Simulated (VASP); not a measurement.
# KLuS2 (e600) (R-3m) in VASP: a series of runs

KLuS2 (e600) is run at these levels: PBEsol; tasks: single point, relaxation of cell and atoms.

Program: VASP 6.6.1. These are calculated values, not measurements. Logs are shortened: lines on timing, memory, paths and dates and some standing lists are left out, and cuts for length are marked.

### Step 1. The cell of the first run

Symmetry: R-3m, No. 166, trigonal system. The conventional cell has a = 3.909 Å, b = 3.909 Å, c = 21.711 Å, α = 90.00°, β = 90.00°, γ = 120.00°. Within 4.1 Å of K (site symmetry -3m) lie 6 S at 3.13 Å and 6 K at 3.91 Å. Lu (site symmetry -3m) has 6 S at 2.68 Å within 3.5 Å. Within 3.5 Å of S (site symmetry 3m) lie 3 Lu at 2.68 Å and 3 K at 3.13 Å.

### Step 2. Single point, PBEsol

The input, INCAR:

```
SYSTEM = KLuS2
  PREC = Accurate
  ENCUT = 520
  EDIFF = 1E-6
  ISMEAR = 0
  SIGMA = 0.02
  LREAL = .FALSE.
  LASPH = .TRUE.
  NELM = 100
  ALGO = Normal
  ISIF = 2
  LWAVE = .FALSE.
  LCHARG = .FALSE.
  GGA = PS
  NBANDS = 31
```

The input, KPOINTS:

```
Automatic mesh
0
G
  9 9 9
  0 0 0
```

The input, POSCAR:

```
KLuS2
1.0
    1.9544326653      1.1283922254      7.2370639872
   -1.9544326653      1.1283922254      7.2370639872
    0.0000000000     -2.2567844508      7.2370639872
K Lu S
1 1 2
Direct
    0.0000000000      0.0000000000      0.0000000000
    0.5000000000      0.5000000000      0.5000000000
    0.2334091972      0.2334091972      0.2334091972
    0.7665908028      0.7665908028      0.7665908028
```

Potentials or basis: VASP PAW PBE potentials, release 64 (K_sv, Lu, S).

On the command line:

```bash
> cat potpaw_PBE.64/K_sv/POTCAR potpaw_PBE.64/Lu/POTCAR potpaw_PBE.64/S/POTCAR > POTCAR
> mpirun -np 1 vasp_std > vasp.out
```

OUTCAR:

```text
SYSTEM = KLuS2
   PREC = Accurate
   ENCUT = 520
   EDIFF = 1E-6
   ISMEAR = 0
   LREAL = .FALSE.
   LASPH = .TRUE.
   NELM = 100
   ISIF = 2
   GGA = PS

 ion  position               nearest neighbor table
   1  0.000  0.000  0.000-   4 3.13   3 3.13   4 3.13   4 3.13   3 3.13   3 3.13
   2  0.500  0.500  0.500-   3 2.68   4 2.68   3 2.68   3 2.68   4 2.68   4 2.68
   3  0.233  0.233  0.233-   2 2.68   2 2.68   2 2.68   1 3.13   1 3.13   1 3.13
   4  0.767  0.767  0.767-   2 2.68   2 2.68   2 2.68   1 3.13   1 3.13   1 3.13

  LATTYP: Found a trigonal (rhomboedric) cell.
 ALAT       =     7.5807764254
 COS(alpha) =     0.8670635601

  Lattice vectors:

 A1 = (   1.9544326653,   1.1283922254,   7.2370639872)
 A2 = (  -1.9544326653,   1.1283922254,   7.2370639872)
 A3 = (   0.0000000000,  -2.2567844508,   7.2370639872)

Analysis of symmetry for initial positions (statically):
=====================================================================
 Subroutine PRICEL returns:
 Original cell was already a primitive cell.

 Routine SETGRP: Setting up the symmetry group for a
 trigonal (rhombohedral) supercell.

 Subroutine GETGRP returns: Found 12 space group operations
 (whereof 12 operations were pure point group operations)
 out of a pool of 12 trial point group operations.

The static configuration has the point symmetry D_3d.

Analysis of symmetry for dynamics (positions and initial velocities):
=====================================================================
 Subroutine PRICEL returns:
 Original cell was already a primitive cell.

 Routine SETGRP: Setting up the symmetry group for a
 trigonal (rhombohedral) supercell.

 Subroutine GETGRP returns: Found 12 space group operations
 (whereof 12 operations were pure point group operations)
 out of a pool of 12 trial point group operations.

The dynamic configuration has the point symmetry D_3d.

 Subroutine INISYM returns: Found 12 space group operations
 (whereof 12 operations are pure point group operations),
 and found     1 'primitive' translations

----------------------------------------------------------------------------------------

                                     Primitive cell

  volume of cell :      95.7623

  direct lattice vectors                    reciprocal lattice vectors
     1.954432665  1.128392225  7.237063987     0.255828716  0.147702778  0.046059194
    -1.954432665  1.128392225  7.237063987    -0.255828716  0.147702778  0.046059194
     0.000000000 -2.256784451  7.237063987     0.000000000 -0.295405557  0.046059194

  length of vectors
     7.580776425  7.580776425  7.580776425     0.298974735  0.298974735  0.298974735

  position of ions in fractional coordinates (direct lattice)
     0.000000000  0.000000000  0.000000000
     0.500000000  0.500000000  0.500000000
     0.233409197  0.233409197  0.233409197
     0.766590803  0.766590803  0.766590803

  ion indices of the primitive-cell ions
   primitive index   ion index
                 1           1
                 2           2
                 3           3
                 4           4

----------------------------------------------------------------------------------------

 KPOINTS: Automatic mesh

Automatic generation of k-mesh.
 Grid dimensions read from file:
 generate k-points for:    9    9    9

 Generating k-lattice:

  Cartesian coordinates                     Fractional coordinates (reciprocal lattice)
     0.028425413  0.016411420  0.005117688     0.111111111  0.000000000 -0.000000000
    -0.028425413  0.016411420  0.005117688     0.000000000  0.111111111 -0.000000000
     0.000000000 -0.032822840  0.005117688    -0.000000000 -0.000000000  0.111111111

  Length of vectors
     0.033219415  0.033219415  0.033219415

  Shift w.r.t. Gamma in fractional coordinates (k-lattice)
     0.000000000  0.000000000  0.000000000

 Subroutine IBZKPT returns following result:
 ===========================================

 Found     85 irreducible k-points:

 Following reciprocal coordinates:
            Coordinates               Weight
  0.000000  0.000000  0.000000      1.000000
  0.111111 -0.000000  0.000000      6.000000
  0.222222  0.000000  0.000000      6.000000
  0.333333  0.000000  0.000000      6.000000
  0.444444  0.000000  0.000000      6.000000
  0.111111  0.111111  0.000000      6.000000
[... 16 lines left out ...]
 -0.333333  0.333333  0.000000      6.000000
  0.444444  0.444444  0.000000      6.000000
 [... further k-points ...]
   k-points           NKPTS =     85   k-points in BZ     NKDIM =     85   number of bands    NBANDS=     31
   number of dos      NEDOS =    301   number of ions     NIONS =      4
   total plane-waves  NPLWV = 175616
   dimension x,y,z NGX =    56 NGY =   56 NGZ =   56
   dimension x,y,z NGXF=   112 NGYF=  112 NGZF=  112
   ions per type =               1   1   2
   NGX,Y,Z   is equivalent  to a cutoff of  12.28, 12.28, 12.28 a.u.
   NGXF,Y,Z  is equivalent  to a cutoff of  24.56, 24.56, 24.56 a.u.
 SYSTEM =  KLuS2
   PREC   = accura    normal or accurate (medium, high low for compatibility)
   ISTART =      0    job   : 0-new  1-cont  2-samecut
   ICHARG =      2    charge: 1-file 2-atom 10-const
   ISPIN  =      1    spin polarized calculation?
   LNONCOLLINEAR =      F non collinear calculations
   LSORBIT =      F    spin-orbit coupling
   LASPH  =      T    aspherical Exc in radial PAW
   ENCUT  =  520.0 eV  38.22 Ry    6.18 a.u.  14.10 14.10 14.10*2*pi/ulx,y,z
   NELM   =    100;   NELMIN=  2; NELMDL= -5     # of ELM steps
   EDIFF  = 0.1E-05   stopping-criterion for ELM
   LREAL  =      F    real-space projection
   EDIFFG = 0.1E-04   stopping-criterion for IOM
   NSW    =      0    number of steps for IOM
   IBRION =     -1    ionic relax: 0-MD 1-quasi-New 2-CG
   NFREE  =      0    steps in history (QN), initial steepest desc. (CG)
   ISIF   =      2    stress and relaxation
   ISYM   =      2    0-nonsym 1-usesym 2-fastsym
   POTIM  = 0.5000    time-step for ionic-motion
   TEBEG  =    0.0;   TEEND  =   0.0 temperature during run
   PSTRESS=    0.0 pullay stress
   NELECT =      46.0000    total number of electrons
   NUPDOWN=      -1.0000    fix difference up-down
   EMIN   =  10.00;   EMAX   =-10.00  energy-range for DOS
   EFERMI =   0.00;   METHOD = LEGACY
   ISMEAR =     0;   SIGMA  =   0.02  broadening in eV -4-tet -1-fermi 0-gaus
   EFERMI_NEDOS =   21; number of points for ismear=-14 and -15
   IALGO  =     38    algorithm
   IMIX   =      4    mixing-type and parameters
     AMIX     =   0.40;   BMIX     =  1.00
     AMIX_MAG =   1.60;   BMIX_MAG =  1.00
  volume/ion in A,a.u.               =      23.94       161.56
  Fermi-wavevector in a.u.,A,eV,Ry     =   1.282122  2.422859 22.365751  1.643836
  Thomas-Fermi vector in A             =   2.414452
   LORBIT       =      0    0 simple, 1 ext, 2 COOP (PROOUT), +10 PAW based schemes
   GGA     = PS    functional components
   LHFCALC =     F    Hartree Fock is set to
   AEXX    =    0.0000 exact exchange contribution
   IVDW    =     0    specifies the selected vdW correction
   LEPSILON=     F    determine dielectric tensor
   LRPA    =     F    only Hartree local field effects (RPA)
 non-spin polarized calculation
 Gauss-broadening in eV      SIGMA  =   0.02
  energy-cutoff  :      520.00
  volume of cell :       95.76
 maximum number of plane-waves:      2610
   NGX = 29   NGY = 29   NGZ = 29

 number of electron      46.0000001 magnetization

 Free energy of the ion-electron system (eV)
  ---------------------------------------------------
  ext. energy  EPLUGINS =         0.00000000
  ---------------------------------------------------
  free energy    TOTEN  =       -22.35361957 eV

  energy without entropy =      -22.35361957  energy(sigma->0) =      -22.35361957

 E-fermi :   2.0534     XC(G=0):  -9.6366

 val. band max:        1.8817296261   @ k =   0.0000   0.0000   0.0000
 cond. band min:       4.0110183166   @ k =  -0.4444  -0.4444   0.1111
 fundamental gap:      2.1292886905
 Fermi energy:         2.0533974358

 k-point     1 :       0.0000    0.0000    0.0000
  band No.  band energies     occupation
      1     -53.0429      2.00000
      2     -27.0452      2.00000
      3     -23.7919      2.00000
      4     -23.6750      2.00000
      5     -23.6750      2.00000
      6     -10.8851      2.00000
[... 23 lines left out ...]
     30       7.5935      0.00000
     31       8.7112      0.00000

 k-point     2 :       0.1111   -0.0000    0.0000
  band No.  band energies     occupation
      1     -53.0425      2.00000
      2     -27.0414      2.00000
      3     -23.7881      2.00000
      4     -23.6930      2.00000
      5     -23.6789      2.00000
      6     -10.8595      2.00000
[... 23 lines left out ...]
     30       8.3273      0.00000
     31       8.7002      0.00000

 k-point     3 :       0.2222    0.0000    0.0000
  band No.  band energies     occupation
      1     -53.0414      2.00000
      2     -27.0317      2.00000
      3     -23.7787      2.00000
      4     -23.7379      2.00000
      5     -23.6887      2.00000
      6     -10.7918      2.00000
[... 23 lines left out ...]
     30       7.9601      0.00000
     31       9.2822      0.00000

 k-point     4 :       0.3333    0.0000    0.0000
  band No.  band energies     occupation
      1     -53.0401      2.00000
      2     -27.0205      2.00000
      3     -23.7898      2.00000
      4     -23.7665      2.00000
      5     -23.6998      2.00000
      6     -10.8962      2.00000
[... 23 lines left out ...]
     30       8.4407      0.00000
     31       9.0466      0.00000

 k-point     5 :       0.4444    0.0000    0.0000
  band No.  band energies     occupation
      1     -53.0393      2.00000
      2     -27.0133      2.00000
      3     -23.8219      2.00000
      4     -23.7599      2.00000
      5     -23.7070      2.00000
      6     -10.9817      2.00000
[... 23 lines left out ...]
     30       9.0149      0.00000
     31       9.1323      0.00000
[... 542 lines left out ...]
     30       8.9047      0.00000
     31       9.0156      0.00000

 k-point    22 :      -0.4444    0.3333    0.0000
  band No.  band energies     occupation
      1     -53.0389      2.00000
      2     -27.0101      2.00000
      3     -23.8020      2.00000
      4     -23.7576      2.00000
      5     -23.7444      2.00000
      6     -10.9031      2.00000
[... 23 lines left out ...]
     30       9.0165      0.00000
     31       9.4943      0.00000

 k-point    23 :      -0.3333    0.3333    0.0000
  band No.  band energies     occupation
      1     -53.0387      2.00000
      2     -27.0081      2.00000
      3     -23.7787      2.00000
      4     -23.7786      2.00000
      5     -23.7556      2.00000
      6     -10.8294      2.00000
[... 23 lines left out ...]
     30       8.9079      0.00000
     31       9.4238      0.00000

 k-point    24 :       0.4444    0.4444    0.0000
  band No.  band energies     occupation
      1     -53.0393      2.00000
      2     -27.0132      2.00000
      3     -23.8220      2.00000
      4     -23.7599      2.00000
      5     -23.7070      2.00000
      6     -10.9678      2.00000
[... 23 lines left out ...]
     30       8.6305      0.00000
     31       9.3693      0.00000

 [... further k-points ...]
[... 5 lines left out ...]
  --------------------------------------------------------------------------------------
  -------------------------------------------------------------------------------------
  Total        0.1077950      0.1077950      0.1152898      0.0000000      0.0000000      0.0000000
  in kB        1.8034940      1.8034940      1.9288883      0.0000000      0.0000000      0.0000000
  external PRESSURE =       1.8452921 kB  Pullay stress =       0.0000000 kB

 VOLUME and BASIS-vectors are now :
 -----------------------------------------------------------------------------
  energy-cutoff  :      520.00
  volume of cell :       95.76
      direct lattice vectors                 reciprocal lattice vectors
     1.954432665  1.128392225  7.237063987     0.255828716  0.147702778  0.046059194
    -1.954432665  1.128392225  7.237063987    -0.255828716  0.147702778  0.046059194
     0.000000000 -2.256784451  7.237063987     0.000000000 -0.295405557  0.046059194

 POSITION                                       TOTAL-FORCE (eV/Angst)
 -----------------------------------------------------------------------------------
      0.00000      0.00000      0.00000        -0.000000     -0.000000     -0.000000
      0.00000      0.00000     10.85560         0.000000     -0.000000      0.000000
      0.00000      0.00000      5.06759        -0.000000     -0.000000      0.020970
      0.00000      0.00000     16.64360        -0.000000      0.000000     -0.020970
 -----------------------------------------------------------------------------------
    total drift:                                0.000000     -0.000000      0.000000

  FREE ENERGIE OF THE ION-ELECTRON SYSTEM (eV)
  ---------------------------------------------------
  free  energy   TOTEN  =       -22.3536195705 eV

  energy  without entropy=      -22.3536195705  energy(sigma->0) =      -22.35361957
```

Run time: 9.2 min. Hardware: 1 thread of AMD EPYC 9R45 (Zen 5), shared host; peak memory 0.56 GiB.

What came out:

```yaml
Free_energy: -22.3536 eV
Pressure: 0.2 GPa
Largest_force: 0.021 eV/Å
Band_gap_on_the_k_mesh: 2.13 eV, indirect (least direct gap 2.99 eV)
```

Forces in eV/Å, atoms in the order of the input:
```
K    0.000  0.000  0.000
Lu   0.000  0.000  0.000
S    0.000  0.000  0.021
S    0.000  0.000 -0.021
```

Levels at points of the mesh, in eV from the valence-band top:
| k point | band 20 | band 21 | band 22 | band 23 | band 24 | band 25 | band 26 | band 27 |
| --- | --- | --- | --- | --- | --- | --- | --- | --- |
| (0.00, 0.00, 0.00) | -1.83 | -0.36 | 0.00 | 0.00 | 3.48 | 3.62 | 3.62 | 3.71 |

Caveat: the PAW data sets were made with another functional, which shifts forces and pressure a little; spin-orbit coupling is left out, which moves the levels of the heavy elements.

(Continued in part 2 of 2.)
